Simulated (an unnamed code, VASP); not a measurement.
# CaF2 (Fluorite): VASP beside the unnamed code, part 2 of 2

Aim: how closely do two programs agree when they are given the same cell, functional and k mesh?

VASP 6.6.1 and the unnamed code.

So far. Step 4 (Side by side): The walks stopped with -0.01 GPa left in the unnamed code and 0.10 GPa in VASP; each walk ends within a tolerance, so the volume difference is uncertain by about these residues over the bulk modulus, most in soft cells.

## Step 5: unnamed code: relaxation of cell and atoms, r2SCAN with rVV10

Level of this step: the unnamed code beside VASP: Kohn-Sham DFT, plane waves, r2SCAN with rVV10 (unnamed code).

The relaxed volume is the usual yardstick between codes: its relative difference is about their pressure difference at one cell divided by the bulk modulus.

input.yaml reads:

```yaml
crystal:
  lattice:
    - [0.0, 2.731, 2.731]
    - [2.731, 0.0, 2.731]
    - [2.731, 2.731, 0.0]
  atoms:
    - { symbol: Ca, position: [0.0, 0.0, 0.0] }
    - { symbol: F, position: [0.75, 0.75, 0.75] }
    - { symbol: F, position: [0.25, 0.25, 0.25] }
hamiltonian:
  xc: r2scan
  pseudopotentials: { kind: paw }
  dispersion: rvv10
kpoints:
  mp_grid: { grid: [8, 8, 8] }
scf:
  occupations: { method: gaussian, width: 0.03 }
relax:
  f_tol: 0.01
  max_steps: 60
  cell: { stress_tol: 0.05 }
output:
  forces: true
  stress: true
```

Command:

```sh
$ dft run input.yaml --threads 4 --pin off --max-ram 9216MiB --backend cpu --events-out ev --progress --plain --runs-dir out
```

Numbers of over 12 decimals in the logs are rounded to 6 here.

The log of the run:

```text
[...]
Crystal: 3 atoms, lattice volume = 40.738 Å³
Basis set: ecut = 500 eV, 1037 PW (Γ), exchange–correlation on 128×128×128 points (64 copies of the dense FFT grid, shifted against one another)
Bands: 16, of which v1, the nominal top of the filled ones, is band 12 counted from 1 (11 counted from 0)
Symmetry: 48 space group operations
[...]
k-points: 29 of 512
[...]
0.000000       0.034820       0.000000
       -0.000000       0.000000       0.034820
  P = ⅓ Tr σ = 0.0348 GPa (0.348 kbar)
--- Relaxed structure (3 steps of the walk, 3 accepted, 1 SCFs on fresh bases) ---
[...]
cell:  # Å, volume = 39.7353 Å³
    - [0, 2.708418, 2.708418]
    - [2.708418, 0, 2.708418]
    - [2.708418, 2.708418, 0]
  atoms:
    - { symbol: Ca, position: [0, 0, 0] }
    - { symbol: F, position: [0.75, 0.75, 0.75] }
    - { symbol: F, position: [0.25, 0.25, 0.25] }
[key lines of the parts left out:]
SCF converged after 5 iterations
Free energy (F): -3446.729612 eV
Fermi energy:    6.964256 eV
```

Elapsed: 4.4 s, on 4 threads of Arm Neoverse V1, shared host; peak memory 0.47 GiB.

## Step 6: VASP: relaxation of cell and atoms, r2SCAN with rVV10

The same cell, functional, mesh and smearing now go to VASP, with its own data sets and cutoff.

INCAR reads:

```
SYSTEM = CaF2
PREC = Accurate
ENCUT = 520
EDIFF = 1E-06
NELM = 100
ISMEAR = 0
SIGMA = 0.03
LREAL = .FALSE.
ALGO = Normal
METAGGA = R2SCAN
LUSE_VDW = .TRUE.
IVDW_NL = 2
BPARAM = 11.95
CPARAM = 0.0093
LASPH = .TRUE.
NBANDS = 18
LORBIT = 11
LWAVE = .FALSE.
LCHARG = .FALSE.
KPAR = 2
IBRION = 2
NSW = 50
ISIF = 3
EDIFFG = -0.01
```

POSCAR reads:

```
CaF2
1.0
    0.0000000000      2.7310000000      2.7310000000
    2.7310000000      0.0000000000      2.7310000000
    2.7310000000      2.7310000000      0.0000000000
Ca F
1 2
Direct
    0.0000000000      0.0000000000      0.0000000000
    0.7500000000      0.7500000000      0.7500000000
    0.2500000000      0.2500000000      0.2500000000
```

KPOINTS reads:

```
Automatic mesh
0
Gamma
8 8 8
0 0 0
```

PAW data sets: Ca_sv and F (PBE family, release 64).

Command:

```sh
$ mpirun -np 2 vasp_std
```

The log of the run:

```text
[banner, memory and clock lines left out]
running    2 mpi-ranks, on    1 nodes
[...]
|                                                                             |
|               ----> ADVICE to this user running VASP <----                  |
|                                                                             |
|     You have switched on vdW-DFT.                                           |
|     This routine was written and supplied by Jiri Klimes. We recommend      |
|     that you carefully read and cite the following publications:            |
|       J. Klimes, D.R. Bowler, A. Michelides                                 |
|          J. Phys.: Cond Matt. 22 022201 (2010)                              |
|       J. Klimes, D.R. Bowler, A. Michelides                                 |
|          Phys. Rev. B. 83, 195131 (2011)                                    |
|     and references therein.                                                 |
|                                                                             |

[...]
DAV:   1    -0.251967569877E+02   -0.28273E-02   -0.62734E-02  1132   0.244E+00    0.390E-01
Total rVV10 correction in eV:      0.7534596    24.0018664
Total rVV10 correction in eV:      0.7534596    24.0018664
DAV:   2    -0.251943290754E+02    0.24279E-02   -0.96037E-03  1104   0.778E-01    0.104E-01
Total rVV10 correction in eV:      0.7535553    24.0018664
Total rVV10 correction in eV:      0.7535553    24.0018664
DAV:   3    -0.251940991794E+02    0.22990E-03   -0.38193E-04  1376   0.221E-01    0.415E-02
Total rVV10 correction in eV:      0.7536132    24.0018664
Total rVV10 correction in eV:      0.7536132    24.0018664
DAV:   4    -0.251940593354E+02    0.39844E-04   -0.21122E-04  1648   0.122E-01    0.118E-02
Total rVV10 correction in eV:      0.7536138    24.0018664
Total rVV10 correction in eV:      0.7536138    24.0018664
DAV:   5    -0.251940592660E+02    0.69461E-07   -0.28752E-06  1126   0.168E-02
Total rVV10 correction in eV:      0.7536363    24.0018664
Total rVV10 correction in eV:      0.7536363    24.0018664
Total rVV10 correction in eV:      0.7536155    24.0018664
Total rVV10 correction in eV:      0.7536155    24.0018664
   3 F= -.25194059E+02 E0= -.25194059E+02  d E =-.351052E-02
[...]
reached required accuracy - stopping structural energy minimisation
```

Parts of OUTCAR (step 6):

```text
  Total        0.0035750      0.0035750      0.0035750     -0.0000000     -0.0000000      0.0000000
  in kB        0.1430192      0.1430192      0.1430192     -0.0000000     -0.0000000      0.0000000
  external PRESSURE =       0.1430192 kB  Pullay stress =       0.0000000 kB

 POSITION                                       TOTAL-FORCE (eV/Angst)
 -----------------------------------------------------------------------------------
      0.00000      0.00000      0.00000        -0.000000     -0.000000     -0.000000
      4.07327      4.07327      4.07327         0.000000      0.000000      0.000000
      1.35776      1.35776      1.35776        -0.000000     -0.000000     -0.000000
 -----------------------------------------------------------------------------------
    total drift:                                0.000000     -0.000000      0.000000

  FREE ENERGIE OF THE ION-ELECTRON SYSTEM (eV)
  ---------------------------------------------------
  free  energy   TOTEN  =       -25.1940592660 eV

  energy  without entropy=      -25.1940592660  energy(sigma->0) =      -25.19405927

[... 2 parts as in an earlier step ...]

[... 2 further parts left out ...]
[key lines of the parts left out:]
E-fermi :  -1.2457
```

## Step 7: Side by side

What differs besides the data sets and the points named for the pairs above, as far as they apply: VASP keeps PBE cores, the unnamed code makes them for the functional; the cutoff is 500 eV in the unnamed code and 520 eV in VASP. Total energies have different zeros and are not compared.

Both answers:

| quantity | unnamed code | VASP | difference |
| --- | --- | --- | --- |
| volume (Å³) | 39.74 | 40.05 | -0.78 % |
| edge a after relaxation, in the typed setting (Å) | 3.830 | 3.840 | -0.26 % |

The walks stopped with 0.03 GPa left in the unnamed code and 0.01 GPa in VASP; each walk ends within a tolerance, so the volume difference is uncertain by about these residues over the bulk modulus, most in soft cells.

## Step 8: Outcome

| Item | Value |
| --- | --- |
| difference in volume (relaxation of cell and atoms, PBEsol) | -0.31 % |
| difference in volume (relaxation of cell and atoms, r2SCAN with rVV10) | -0.78 % |

What this shows: The difference in volume is -0.78 % (relaxation of cell and atoms, r2SCAN with rVV10), within the 1.2 % picked in this series as the mark of a large difference, as far as the stopping tolerances let one tell. Differences of this kind measure data sets and numerical settings, not the functional's error against experiment.

[Lines on the potential files, build, host, timing and source positions are cut from VASP's logs without a mark.]

[Logs are printed without paths, hosts, clocks, repeated set-up lines and the standing remarks that a program may print on its own settings, such as how far it seeks lower states.]

[Hosts, paths, dates, database ids (printed as entryN), source tags and the programs' standing remarks are cut or masked in the printed files.]
